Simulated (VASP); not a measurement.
# HgF2 (Fmmm) in VASP: single point with r2SCAN

Aim: the single point of HgF2 with r2SCAN.

Program: VASP 6.6.1. These are calculated values, not measurements. Logs are shortened: lines on timing, memory, paths and dates and some standing lists are left out, and cuts for length are marked.

## 1. The cell of the first run

Symmetry: Fmmm, No. 69, orthorhombic system. Conventional cell: a = 5.498 Å, b = 5.540 Å, c = 5.582 Å, α = 90.00°, β = 90.00°, γ = 90.00°. Within 3.2 Å of Hg (site symmetry mmm) lie 8 F at 2.40 Å. Within 3.2 Å of F (site symmetry 222) lie 4 Hg at 2.40 Å and 6 F at 2.75 to 2.79 Å.

## 2. Single point, r2SCAN (strain +0.0075 x Voigt [1, -1, 0, 0, 0, 0])

File POSCAR:

```
HgF2
1.0
    0.0000000000      2.7492250000      2.7700000000
    2.7907750000      0.0000000000      2.7700000000
    2.7907750000      2.7492250000      0.0000000000
Hg F
1 2
Direct
    0.0000000000      0.0000000000      0.0000000000
    0.2500000000      0.2500000000      0.2500000000
    0.7500000000      0.7500000000      0.7500000000
```

File INCAR.step1:

```
SYSTEM = HgF2
PREC = Accurate ; ENCUT = 770
ISMEAR = 0 ; SIGMA = 0.05
LREAL = .False. ; LASPH = .True.
NELM = 120 ; NBANDS = 24
GGA = PE ; ALGO = Normal
EDIFF = 1E-5 ; LWAVE = .True.
LCHARG = .False. ; GGA_COMPAT = .False.
```

File INCAR.step2:

```
SYSTEM = HgF2
PREC = Accurate ; ENCUT = 770
EDIFF = 1E-6 ; ISMEAR = 0
SIGMA = 0.05 ; LREAL = .False.
LASPH = .True. ; NELM = 120
ALGO = Normal ; ISIF = 2
LWAVE = .False. ; LCHARG = .False.
METAGGA = R2SCAN ; LMIXTAU = .True.
NBANDS = 24 ; ISTART = 1
GGA_COMPAT = .False.
```

File KPOINTS:

```
regular mesh
0
Gamma
  8 8 8
  0 0 0
```

Potentials or basis: VASP PAW PBE potentials, release 64 (Hg_sv_GW, F).

Launch:

```bash
$ cat potpaw_PBE.64/Hg_sv_GW/POTCAR potpaw_PBE.64/F/POTCAR > POTCAR
$ cp INCAR.step1 INCAR
$ mpirun -np 1 vasp_std > vasp.out
$ cp INCAR.step2 INCAR
$ mpirun -np 1 vasp_std > vasp.out
```

OUTCAR:

```text
SYSTEM = HgF2
   PREC = Accurate
   ENCUT = 770
   EDIFF = 1E-6
   ISMEAR = 0
   LREAL = .False.
   LASPH = .True.
   NELM = 120
   ISIF = 2
   METAGGA = R2SCAN
   ISTART = 1

 ion  position               nearest neighbor table
   1  0.000  0.000  0.000-   3 2.40   3 2.40   2 2.40   3 2.40   2 2.40   2 2.40   3 2.40   2 2.40

   2  0.250  0.250  0.250-   1 2.40   1 2.40   1 2.40   1 2.40
   3  0.750  0.750  0.750-   1 2.40   1 2.40   1 2.40   1 2.40

  LATTYP: Found a face centered orthorhombic cell.
 ALAT       =     5.4984500000
 B/A-ratio  =     1.0075566751
 C/A-ratio  =     1.0151133501

  Lattice vectors:

 A1 = (  -2.7907750000,   0.0000000000,  -2.7700000000)
 A2 = (  -2.7907750000,   2.7492250000,   0.0000000000)
 A3 = (   0.0000000000,   2.7492250000,  -2.7700000000)

Analysis of symmetry for initial positions (statically):
=====================================================================
 Subroutine PRICEL returns:
 Original cell was already a primitive cell.

 Routine SETGRP: Setting up the symmetry group for a
 face centered orthorhombic supercell.

 Subroutine GETGRP returns: Found  8 space group operations
 (whereof  8 operations were pure point group operations)
 out of a pool of  8 trial point group operations.

The static configuration has the point symmetry D_2h.

Analysis of symmetry for dynamics (positions and initial velocities):
=====================================================================
 Subroutine PRICEL returns:
 Original cell was already a primitive cell.

 Routine SETGRP: Setting up the symmetry group for a
 face centered orthorhombic supercell.

 Subroutine GETGRP returns: Found  8 space group operations
 (whereof  8 operations were pure point group operations)
 out of a pool of  8 trial point group operations.

The dynamic configuration has the point symmetry D_2h.

 Subroutine INISYM returns: Found  8 space group operations
 (whereof  8 operations are pure point group operations),
 and found     1 'primitive' translations

----------------------------------------------------------------------------------------

                                     Primitive cell

  volume of cell :      42.5055

  direct lattice vectors                    reciprocal lattice vectors
     0.000000000  2.749225000  2.770000000    -0.179161702  0.181869436  0.180505415
     2.790775000  0.000000000  2.770000000     0.179161702 -0.181869436  0.180505415
     2.790775000  2.749225000  0.000000000     0.179161702  0.181869436 -0.180505415

  length of vectors
     3.902709072  3.932089152  3.917481742     0.312662138  0.312662138  0.312662138

  position of ions in fractional coordinates (direct lattice)
     0.000000000  0.000000000  0.000000000
     0.250000000  0.250000000  0.250000000
     0.750000000  0.750000000  0.750000000

  ion indices of the primitive-cell ions
   primitive index   ion index
                 1           1
                 2           2
                 3           3

----------------------------------------------------------------------------------------

 KPOINTS: regular mesh

Automatic generation of k-mesh.
 Grid dimensions read from file:
 generate k-points for:    8    8    8

 Generating k-lattice:

  Cartesian coordinates                     Fractional coordinates (reciprocal lattice)
    -0.022395213  0.022733679  0.022563177     0.125000000  0.000000000  0.000000000
     0.022395213 -0.022733679  0.022563177    -0.000000000  0.125000000 -0.000000000
     0.022395213  0.022733679 -0.022563177     0.000000000  0.000000000  0.125000000

  Length of vectors
     0.039082767  0.039082767  0.039082767

  Shift w.r.t. Gamma in fractional coordinates (k-lattice)
     0.000000000  0.000000000  0.000000000

 Subroutine IBZKPT returns following result:
 ===========================================

 Found     95 irreducible k-points:

 Following reciprocal coordinates:
            Coordinates               Weight
  0.000000  0.000000  0.000000      1.000000
  0.125000  0.000000  0.000000      8.000000
  0.250000  0.000000  0.000000      8.000000
  0.375000  0.000000  0.000000      8.000000
  0.500000  0.000000  0.000000      4.000000
  0.125000  0.125000  0.000000      2.000000
[... 16 lines left out ...]
  0.250000  0.000000  0.125000      8.000000
  0.375000  0.000000  0.125000      8.000000
 [... further k-points ...]
   k-points           NKPTS =     95   k-points in BZ     NKDIM =     95   number of bands    NBANDS=     24
   number of dos      NEDOS =    301   number of ions     NIONS =      3
   total plane-waves  NPLWV =  46656
   dimension x,y,z NGX =    36 NGY =   36 NGZ =   36
   dimension x,y,z NGXF=    72 NGYF=   72 NGZF=   72
   ions per type =               1   2
   NGX,Y,Z   is equivalent  to a cutoff of  15.34, 15.22, 15.28 a.u.
   NGXF,Y,Z  is equivalent  to a cutoff of  30.67, 30.44, 30.55 a.u.
 SYSTEM =  HgF2
   PREC   = accura    normal or accurate (medium, high low for compatibility)
   ISTART =      1    job   : 0-new  1-cont  2-samecut
   ICHARG =      0    charge: 1-file 2-atom 10-const
   ISPIN  =      1    spin polarized calculation?
   LNONCOLLINEAR =      F non collinear calculations
   LSORBIT =      F    spin-orbit coupling
   LASPH  =      T    aspherical Exc in radial PAW
   ENCUT  =  770.0 eV  56.59 Ry    7.52 a.u.   8.83  8.90  8.86*2*pi/ulx,y,z
   NELM   =    120;   NELMIN=  2; NELMDL=  0     # of ELM steps
   EDIFF  = 0.1E-05   stopping-criterion for ELM
   LREAL  =      F    real-space projection
   EDIFFG = 0.1E-04   stopping-criterion for IOM
   NSW    =      0    number of steps for IOM
   IBRION =     -1    ionic relax: 0-MD 1-quasi-New 2-CG
   NFREE  =      0    steps in history (QN), initial steepest desc. (CG)
   ISIF   =      2    stress and relaxation
   ISYM   =      2    0-nonsym 1-usesym 2-fastsym
   POTIM  = 0.5000    time-step for ionic-motion
   TEBEG  =    0.0;   TEEND  =   0.0 temperature during run
   PSTRESS=    0.0 pullay stress
   NELECT =      34.0000    total number of electrons
   NUPDOWN=      -1.0000    fix difference up-down
   EMIN   =  10.00;   EMAX   =-10.00  energy-range for DOS
   EFERMI =   0.00;   METHOD = LEGACY
   ISMEAR =     0;   SIGMA  =   0.05  broadening in eV -4-tet -1-fermi 0-gaus
   EFERMI_NEDOS =   21; number of points for ismear=-14 and -15
   IALGO  =     38    algorithm
   IMIX   =      4    mixing-type and parameters
     AMIX     =   0.40;   BMIX     =  1.00
     AMIX_MAG =   1.60;   BMIX_MAG =  1.00
  volume/ion in A,a.u.               =      14.17        95.61
  Fermi-wavevector in a.u.,A,eV,Ry     =   1.519682  2.871783 31.421767  2.309435
  Thomas-Fermi vector in A             =   2.628635
   LORBIT       =      0    0 simple, 1 ext, 2 COOP (PROOUT), +10 PAW based schemes
   METAGGA = R2SCAN    functional components
   LHFCALC =     F    Hartree Fock is set to
   AEXX    =    0.0000 exact exchange contribution
   IVDW    =     0    specifies the selected vdW correction
   LEPSILON=     F    determine dielectric tensor
   LRPA    =     F    only Hartree local field effects (RPA)
 non-spin polarized calculation
 Gauss-broadening in eV      SIGMA  =   0.05
  energy-cutoff  :      770.00
  volume of cell :       42.51
 maximum number of plane-waves:      2085
   NGX = 17   NGY = 17   NGZ = 17

 number of electron      34.0000003 magnetization

 Free energy of the ion-electron system (eV)
  ---------------------------------------------------
  ext. energy  EPLUGINS =         0.00000000
  ---------------------------------------------------
  free energy    TOTEN  =       -60.32975903 eV

  energy without entropy =      -60.32975903  energy(sigma->0) =      -60.32975903

 E-fermi :   0.7465     XC(G=0): -11.1453

 val. band max:        0.3403073672   @ k =   0.0000   0.0000   0.0000
 cond. band min:       1.7983827937   @ k =   0.0000   0.0000   0.0000
 fundamental gap:      1.4580754264
 Fermi energy:         0.7465257693

 k-point     1 :       0.0000    0.0000    0.0000
  band No.  band energies     occupation
      1    -113.1261      2.00000
      2     -60.9752      2.00000
      3     -60.9738      2.00000
      4     -60.9723      2.00000
      5     -21.9120      2.00000
      6     -21.0333      2.00000
[... 16 lines left out ...]
     23      20.9955      0.00000
     24      21.2854      0.00000

 k-point     2 :       0.1250    0.0000    0.0000
  band No.  band energies     occupation
      1    -113.1261      2.00000
      2     -60.9753      2.00000
      3     -60.9739      2.00000
      4     -60.9724      2.00000
      5     -21.8704      2.00000
      6     -21.0678      2.00000
[... 16 lines left out ...]
     23      20.3472      0.00000
     24      20.6165      0.00000

 k-point     3 :       0.2500    0.0000    0.0000
  band No.  band energies     occupation
      1    -113.1261      2.00000
      2     -60.9758      2.00000
      3     -60.9742      2.00000
      4     -60.9727      2.00000
      5     -21.7586      2.00000
      6     -21.1607      2.00000
[... 16 lines left out ...]
     23      19.4803      0.00000
     24      19.7133      0.00000

 k-point     4 :       0.3750    0.0000    0.0000
  band No.  band energies     occupation
      1    -113.1261      2.00000
      2     -60.9764      2.00000
      3     -60.9744      2.00000
      4     -60.9729      2.00000
      5     -21.6088      2.00000
      6     -21.2897      2.00000
[... 16 lines left out ...]
     23      18.9567      0.00000
     24      19.1398      0.00000

 k-point     5 :       0.5000    0.0000    0.0000
  band No.  band energies     occupation
      1    -113.1261      2.00000
      2     -60.9766      2.00000
      3     -60.9745      2.00000
      4     -60.9730      2.00000
      5     -21.4800      2.00000
      6     -21.4092      2.00000
[... 451 lines left out ...]
 k-point    22 :       0.1250    0.0000    0.1250
  band No.  band energies     occupation
      1    -113.1261      2.00000
      2     -60.9755      2.00000
      3     -60.9739      2.00000
      4     -60.9724      2.00000
      5     -21.8554      2.00000
      6     -21.0802      2.00000
[... 16 lines left out ...]
     23      19.8945      0.00000
     24      20.9958      0.00000

 k-point    23 :       0.2500    0.0000    0.1250
  band No.  band energies     occupation
      1    -113.1261      2.00000
      2     -60.9759      2.00000
      3     -60.9741      2.00000
      4     -60.9726      2.00000
      5     -21.7682      2.00000
      6     -21.1514      2.00000
[... 16 lines left out ...]
     23      20.4529      0.00000
     24      20.4971      0.00000

 k-point    24 :       0.3750    0.0000    0.1250
  band No.  band energies     occupation
      1    -113.1261      2.00000
      2     -60.9764      2.00000
      3     -60.9744      2.00000
      4     -60.9729      2.00000
      5     -21.6354      2.00000
      6     -21.2623      2.00000
[... 16 lines left out ...]
     23      19.8044      0.00000
     24      20.9296      0.00000

 [... further k-points ...]

------------------------ aborting loop because EDIFF is reached ----------------------------------------

  FORCE on cell =-STRESS in cart. coord.  units (eV):
  Direction    XX          YY          ZZ          XY          YZ          ZX
  --------------------------------------------------------------------------------------
  -------------------------------------------------------------------------------------
  Total       -0.1249210      0.1923349      0.0319022      0.0000000     -0.0000000      0.0000000
  in kB       -4.7087021      7.2497611      1.2025044      0.0000000     -0.0000000      0.0000000
  external PRESSURE =       1.2478545 kB  Pullay stress =       0.0000000 kB

 VOLUME and BASIS-vectors are now :
 -----------------------------------------------------------------------------
  energy-cutoff  :      770.00
  volume of cell :       42.51
      direct lattice vectors                 reciprocal lattice vectors
     0.000000000  2.749225000  2.770000000    -0.179161702  0.181869436  0.180505415
     2.790775000  0.000000000  2.770000000     0.179161702 -0.181869436  0.180505415
     2.790775000  2.749225000  0.000000000     0.179161702  0.181869436 -0.180505415

 POSITION                                       TOTAL-FORCE (eV/Angst)
 -----------------------------------------------------------------------------------
      0.00000      0.00000      0.00000        -0.000000      0.000000     -0.000000
      1.39539      1.37461      1.38500         0.000000      0.000000      0.000000
      4.18616      4.12384      4.15500        -0.000000     -0.000000      0.000000
 -----------------------------------------------------------------------------------
    total drift:                               -0.000000      0.000000      0.000000

  FREE ENERGIE OF THE ION-ELECTRON SYSTEM (eV)
  ---------------------------------------------------
  free  energy   TOTEN  =       -60.3297590298 eV

  energy  without entropy=      -60.3297590298  energy(sigma->0) =      -60.32975903
```

Wall time 12 min (1 thread of AMD EPYC 7R43 (Zen 3), shared host); peak memory 0.33 GiB.

Results:

* Free energy: -60.3298 eV
* Pressure: 0.1 GPa
* Band gap on the k mesh: 1.46 eV

Stress tensor (GPa, compression positive):
```
-0.47  0.00  0.00
 0.00  0.72  0.00
 0.00  0.00  0.12
```

Caveat: the cell differs from its parent crystal (strain +0.0075 x Voigt [1, -1, 0, 0, 0, 0]); the PAW data sets were made with another functional, which shifts forces and pressure a little; spin-orbit coupling is left out, which moves the levels of the heavy elements.
